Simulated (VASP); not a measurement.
# YSe (I4mm) in VASP: further runs

YSe is run at these levels: PBEsol; tasks: single point.

Everything below comes from runs of VASP 6.6.1. Logs are shortened: lines on timing, memory, paths and dates and some standing lists are left out, and cuts for length are marked.

**1. The cell of the first run**

It takes space group I4mm (No. 107, tetragonal). Conventional cell: a = 4.033 Å, b = 4.033 Å, c = 5.703 Å, α = 90.00°, β = 90.00°, γ = 90.00°. Within 2.4 Å of Y (site symmetry 4mm) lie 1 Se at 1.82 Å. Se (site symmetry 4mm) has 1 Y at 1.82 Å within 2.4 Å.

**2. Single point, PBEsol (shortest bond scaled by 0.64)**

INCAR

```
SYSTEM = YSe
PREC = Accurate
ENCUT = 520
EDIFF = 1E-6
ISMEAR = -1
SIGMA = 0.03
LREAL = .False.
LASPH = .True.
NELM = 100
ALGO = Normal
ISIF = 2
LWAVE = .False.
LCHARG = .True.
GGA = PS
LELF = .True.
LVHAR = .True.
NBANDS = 16
```

KPOINTS

```
Automatic mesh
0
Gamma
  7 7 7
  0 0 0
```

POSCAR

```
YSe
1.0
    0.0000000000      2.8515000000      2.8515000000
    2.8515000000      0.0000000000      2.8515000000
    2.8515000000      2.8515000000      0.0000000000
Y Se
1 1
Direct
    0.4100000000      0.4100000000      0.5900000000
    0.0900000000      0.0900000000     -0.0900000000
```

Potentials or basis: VASP PAW PBE potentials, release 64 (Y_sv, Se).

On the command line:

```console
cat potpaw_PBE.64/Y_sv/POTCAR potpaw_PBE.64/Se/POTCAR > POTCAR
mpirun -np 1 vasp_std > vasp.out
```

OUTCAR:

```text
SYSTEM = YSe
   PREC = Accurate
   ENCUT = 520
   EDIFF = 1E-6
   ISMEAR = -1
   LREAL = .False.
   LASPH = .True.
   NELM = 100
   ISIF = 2
   GGA = PS

 ion  position               nearest neighbor table
   1  0.410  0.410  0.590-   2 1.82   2 3.03   2 3.03   2 3.03   2 3.03
   2  0.090  0.090  0.910-   1 1.82   1 3.03   1 3.03   1 3.03   1 3.03

  LATTYP: Found a face centered cubic cell.
 ALAT       =     5.7030000000

  Lattice vectors:

 A1 = (   0.0000000000,   2.8515000000,   2.8515000000)
 A2 = (   2.8515000000,   0.0000000000,   2.8515000000)
 A3 = (   2.8515000000,   2.8515000000,   0.0000000000)

Analysis of symmetry for initial positions (statically):
=====================================================================
 Subroutine PRICEL returns:
 Original cell was already a primitive cell.

 Routine SETGRP: Setting up the symmetry group for a
 face centered cubic supercell.

 Subroutine GETGRP returns: Found  8 space group operations
 (whereof  8 operations were pure point group operations)
 out of a pool of 48 trial point group operations.

The static configuration has the point symmetry C_4v.

Analysis of symmetry for dynamics (positions and initial velocities):
=====================================================================
 Subroutine PRICEL returns:
 Original cell was already a primitive cell.

 Routine SETGRP: Setting up the symmetry group for a
 face centered cubic supercell.

 Subroutine GETGRP returns: Found  8 space group operations
 (whereof  8 operations were pure point group operations)
 out of a pool of 48 trial point group operations.

The dynamic configuration has the point symmetry C_4v.

 Subroutine INISYM returns: Found  8 space group operations
 (whereof  8 operations are pure point group operations),
 and found     1 'primitive' translations

----------------------------------------------------------------------------------------

                                     Primitive cell

  volume of cell :      46.3714

  direct lattice vectors                    reciprocal lattice vectors
     0.000000000  2.851500000  2.851500000    -0.175346309  0.175346309  0.175346309
     2.851500000  0.000000000  2.851500000     0.175346309 -0.175346309  0.175346309
     2.851500000  2.851500000  0.000000000     0.175346309  0.175346309 -0.175346309

  length of vectors
     4.032629973  4.032629973  4.032629973     0.303708716  0.303708716  0.303708716

  position of ions in fractional coordinates (direct lattice)
     0.410000000  0.410000000  0.590000000
     0.090000000  0.090000000  0.910000000

  ion indices of the primitive-cell ions
   primitive index   ion index
                 1           1
                 2           2

----------------------------------------------------------------------------------------

 KPOINTS: Automatic mesh

Automatic generation of k-mesh.
 Grid dimensions read from file:
 generate k-points for:    7    7    7

 Generating k-lattice:

  Cartesian coordinates                     Fractional coordinates (reciprocal lattice)
    -0.025049473  0.025049473  0.025049473     0.142857143  0.000000000  0.000000000
     0.025049473 -0.025049473  0.025049473     0.000000000  0.142857143  0.000000000
     0.025049473  0.025049473 -0.025049473     0.000000000  0.000000000  0.142857143

  Length of vectors
     0.043386959  0.043386959  0.043386959

  Shift w.r.t. Gamma in fractional coordinates (k-lattice)
     0.000000000  0.000000000  0.000000000

 Subroutine IBZKPT returns following result:
 ===========================================

 Found     40 irreducible k-points:

 Following reciprocal coordinates:
            Coordinates               Weight
  0.000000  0.000000  0.000000      1.000000
  0.142857  0.000000  0.000000      8.000000
  0.285714  0.000000  0.000000      8.000000
  0.428571  0.000000  0.000000      8.000000
  0.142857  0.142857  0.000000      2.000000
  0.000000  0.142857  0.142857      4.000000
[... 16 lines left out ...]
 -0.285714  0.285714  0.000000      4.000000
  0.000000 -0.285714  0.285714      8.000000
 [... further k-points ...]
   k-points           NKPTS =     40   k-points in BZ     NKDIM =     40   number of bands    NBANDS=     16
   number of dos      NEDOS =    301   number of ions     NIONS =      2
   total plane-waves  NPLWV =  27000
   dimension x,y,z NGX =    30 NGY =   30 NGZ =   30
   dimension x,y,z NGXF=    60 NGYF=   60 NGZF=   60
   ions per type =               1   1
   NGX,Y,Z   is equivalent  to a cutoff of  12.37, 12.37, 12.37 a.u.
   NGXF,Y,Z  is equivalent  to a cutoff of  24.74, 24.74, 24.74 a.u.
 SYSTEM =  YSe
   PREC   = accura    normal or accurate (medium, high low for compatibility)
   ISTART =      0    job   : 0-new  1-cont  2-samecut
   ICHARG =      2    charge: 1-file 2-atom 10-const
   ISPIN  =      1    spin polarized calculation?
   LNONCOLLINEAR =      F non collinear calculations
   LSORBIT =      F    spin-orbit coupling
   LASPH  =      T    aspherical Exc in radial PAW
   ENCUT  =  520.0 eV  38.22 Ry    6.18 a.u.   7.50  7.50  7.50*2*pi/ulx,y,z
   NELM   =    100;   NELMIN=  2; NELMDL= -5     # of ELM steps
   EDIFF  = 0.1E-05   stopping-criterion for ELM
   LREAL  =      F    real-space projection
[... 7 lines left out ...]
   TEBEG  =    0.0;   TEEND  =   0.0 temperature during run
   PSTRESS=    0.0 pullay stress
   NELECT =      17.0000    total number of electrons
   NUPDOWN=      -1.0000    fix difference up-down
   EMIN   =  10.00;   EMAX   =-10.00  energy-range for DOS
   EFERMI =   0.00;   METHOD = LEGACY
   ISMEAR =    -1;   SIGMA  =   0.03  broadening in eV -4-tet -1-fermi 0-gaus
   EFERMI_NEDOS =   21; number of points for ismear=-14 and -15
   IALGO  =     38    algorithm
   IMIX   =      4    mixing-type and parameters
     AMIX     =   0.40;   BMIX     =  1.00
     AMIX_MAG =   1.60;   BMIX_MAG =  1.00
  volume/ion in A,a.u.               =      23.19       156.46
  Fermi-wavevector in a.u.,A,eV,Ry     =   1.171677  2.214148 18.678433  1.372826
  Thomas-Fermi vector in A             =   2.308117
   LORBIT       =      0    0 simple, 1 ext, 2 COOP (PROOUT), +10 PAW based schemes
   GGA     = PS    functional components
   LHFCALC =     F    Hartree Fock is set to
   AEXX    =    0.0000 exact exchange contribution
   IVDW    =     0    specifies the selected vdW correction
   LEPSILON=     F    determine dielectric tensor
   LRPA    =     F    only Hartree local field effects (RPA)
 non-spin polarized calculation
  energy-cutoff  :      520.00
  volume of cell :       46.37
 maximum number of plane-waves:      1267
 NGX is ok and might be reduce to    30
   NGX = 15   NGY = 15   NGZ = 15

 number of electron      16.9999999 magnetization

 Free energy of the ion-electron system (eV)
  ---------------------------------------------------
  ext. energy  EPLUGINS =         0.00000000
  ---------------------------------------------------
  free energy    TOTEN  =        -5.04173022 eV

  energy without entropy =       -5.03405414  energy(sigma->0) =       -5.03789218

 E-fermi :   5.4481     XC(G=0): -10.1904

 val. band max:        5.4253632192   @ k =  -0.4286   0.4286   0.1429
 cond. band min:       5.4546128003   @ k =   0.0000   0.2857   0.2857
 fundamental gap:      0.0292495811
 Fermi energy:         5.4481141872

 k-point     1 :       0.0000    0.0000    0.0000
  band No.  band energies     occupation
      1     -37.6696      2.00000
      2     -19.5180      2.00000
      3     -17.3107      2.00000
      4     -17.3107      2.00000
      5      -8.6136      2.00000
      6       0.3608      2.00000
[... 8 lines left out ...]
     15      11.1775      0.00000
     16      16.9522      0.00000

 k-point     2 :       0.1429    0.0000    0.0000
  band No.  band energies     occupation
      1     -37.6651      2.00000
      2     -19.5546      2.00000
      3     -17.3499      2.00000
      4     -17.3210      2.00000
      5      -8.4210      2.00000
      6       0.0900      2.00000
[... 8 lines left out ...]
     15      11.7846      0.00000
     16      15.3137      0.00000

 k-point     3 :       0.2857    0.0000    0.0000
  band No.  band energies     occupation
      1     -37.6548      2.00000
      2     -19.6375      2.00000
      3     -17.4308      2.00000
      4     -17.3439      2.00000
      5      -7.9786      2.00000
      6      -0.5132      2.00000
[... 8 lines left out ...]
     15      12.8376      0.00000
     16      14.0535      0.00000

 k-point     4 :       0.4286    0.0000    0.0000
  band No.  band energies     occupation
      1     -37.6465      2.00000
      2     -19.7047      2.00000
      3     -17.4895      2.00000
      4     -17.3622      2.00000
      5      -7.6103      2.00000
      6      -0.9741      2.00000
[... 8 lines left out ...]
     15      12.9573      0.00000
     16      14.7484      0.00000

 k-point     5 :       0.1429    0.1429    0.0000
  band No.  band energies     occupation
      1     -37.6625      2.00000
      2     -19.5978      2.00000
      3     -17.3369      2.00000
      4     -17.3369      2.00000
      5      -8.3131      2.00000
      6       0.5235      2.00000
[... 8 lines left out ...]
     15      12.5572      0.00000
     16      14.7611      0.00000

 k-point     6 :       0.0000    0.1429    0.1429
  band No.  band energies     occupation
      1     -37.6641      2.00000
      2     -19.5495      2.00000
      3     -17.3701      2.00000
      4     -17.3239      2.00000
      5      -8.3949      2.00000
      6       0.0759      2.00000
[... 8 lines left out ...]
     15      11.8038      0.00000
     16      15.2057      0.00000

 k-point     7 :       0.2857    0.1429    0.0000
  band No.  band energies     occupation
      1     -37.6535      2.00000
      2     -19.6808      2.00000
      3     -17.3892      2.00000
      4     -17.3634      2.00000
      5      -7.9532      2.00000
      6       0.1509      2.00000
[... 8 lines left out ...]
     15      13.0405      0.00000
     16      13.7542      0.00000

 k-point     8 :       0.0000    0.2857    0.1429
  band No.  band energies     occupation
      1     -37.6560      2.00000
      2     -19.6055      2.00000
      3     -17.4389      2.00000
      4     -17.3443      2.00000
      5      -8.0773      2.00000
      6      -0.4044      2.00000
[... 8 lines left out ...]
     15      12.3943      0.00000
     16      14.1497      0.00000

 k-point     9 :       0.4286    0.1429    0.0000
  band No.  band energies     occupation
      1     -37.6447      2.00000
      2     -19.7420      2.00000
      3     -17.4626      2.00000
      4     -17.3805      2.00000
      5      -7.6087      2.00000
      6      -0.4864      2.00000
[... 8 lines left out ...]
     15      12.8709      0.00000
     16      14.2034      0.00000
[... 172 lines left out ...]
 k-point    19 :       0.4286    0.2857    0.0000
  band No.  band energies     occupation
      1     -37.6389      2.00000
      2     -19.8193      2.00000
      3     -17.4426      2.00000
      4     -17.4163      2.00000
      5      -7.5495      2.00000
      6       0.5250      2.00000
[... 8 lines left out ...]
     15      14.1448      0.00000
     16      14.5047      0.00000

 k-point    20 :       0.0000    0.4286    0.2857
  band No.  band energies     occupation
      1     -37.6448      2.00000
      2     -19.6659      2.00000
      3     -17.5320      2.00000
      4     -17.3790      2.00000
      5      -7.7515      2.00000
      6      -0.6671      2.00000
[... 8 lines left out ...]
     15      12.7525      0.00000
     16      13.6460      0.00000

 k-point    21 :      -0.4286    0.2857    0.0000
  band No.  band energies     occupation
      1     -37.6367      2.00000
      2     -19.8101      2.00000
      3     -17.4989      2.00000
      4     -17.4100      2.00000
      5      -7.4696      2.00000
      6      -0.0493      2.00000
[... 8 lines left out ...]
     15      13.7362      0.00000
     16      14.5358      0.00000

 k-point    22 :       0.0000   -0.4286    0.2857
  band No.  band energies     occupation
      1     -37.6408      2.00000
      2     -19.7110      2.00000
      3     -17.5219      2.00000
      4     -17.4148      2.00000
      5      -7.5600      2.00000
      6      -0.6528      2.00000
[... 8 lines left out ...]
     15      12.6491      0.00000
     16      13.5013      0.00000

 k-point    23 :      -0.2857    0.2857    0.0000
  band No.  band energies     occupation
      1     -37.6413      2.00000
      2     -19.7401      2.00000
      3     -17.5233      2.00000
      4     -17.3816      2.00000
      5      -7.5730      2.00000
      6      -0.5832      2.00000
[... 8 lines left out ...]
     15      12.4634      0.00000
     16      14.3398      0.00000

 k-point    24 :       0.0000   -0.2857    0.2857
  band No.  band energies     occupation
      1     -37.6425      2.00000
      2     -19.7211      2.00000
      3     -17.4638      2.00000
      4     -17.4361      2.00000
      5      -7.5527      2.00000
      6      -0.4563      2.00000
[... 8 lines left out ...]
     15      12.6172      0.00000
     16      14.0597      0.00000

 [... further k-points ...]

------------------------ aborting loop because EDIFF is reached ----------------------------------------

  FORCE on cell =-STRESS in cart. coord.  units (eV):
  Direction    XX          YY          ZZ          XY          YZ          ZX
  --------------------------------------------------------------------------------------
  -------------------------------------------------------------------------------------
  Total       -1.2984112     -1.2984112     59.1093475      0.0000000     -0.0000000      0.0000000
  in kB      -44.8613884    -44.8613884   2042.2863022      0.0000000     -0.0000000      0.0000000
  external PRESSURE =     650.8545085 kB  Pullay stress =       0.0000000 kB

 VOLUME and BASIS-vectors are now :
 -----------------------------------------------------------------------------
  energy-cutoff  :      520.00
  volume of cell :       46.37
      direct lattice vectors                 reciprocal lattice vectors
     0.000000000  2.851500000  2.851500000    -0.175346309  0.175346309  0.175346309
     2.851500000  0.000000000  2.851500000     0.175346309 -0.175346309  0.175346309
     2.851500000  2.851500000  0.000000000     0.175346309  0.175346309 -0.175346309

 POSITION                                       TOTAL-FORCE (eV/Angst)
 -----------------------------------------------------------------------------------
      2.85150      2.85150      2.33823         0.000000      0.000000     33.052323
      2.85150      2.85150      0.51327         0.000000      0.000000    -33.052323
 -----------------------------------------------------------------------------------
    total drift:                               -0.000002     -0.000002     -0.000304

  FREE ENERGIE OF THE ION-ELECTRON SYSTEM (eV)
  ---------------------------------------------------
  free  energy   TOTEN  =        -5.0417302153 eV

  energy  without entropy=       -5.0340541436  energy(sigma->0) =       -5.03789218
```

Run time: 52 s. Hardware: 1 thread of AMD EPYC, shared host; peak memory 0.17 GiB.

What came out:

* Free energy: -5.0417 eV
* Pressure: 65.1 GPa
* Largest force: 33.052 eV/Å
* Band gap on the k mesh: zero (an odd number of electrons rules out a gap without spin polarisation)

Forces in eV/Å, atoms in the order of the input:
```
Y     0.000   0.000  33.052
Se    0.000   0.000 -33.052
```

Caveat: the cell differs from its parent crystal (shortest bond scaled by 0.64); atoms lie so close that the PAW spheres overlap strongly, which falsifies energies and pressures; the cell stands under pressure; the PAW data sets were made with another functional, which shifts forces and pressure a little.

(Continued in part 2 of 2.)
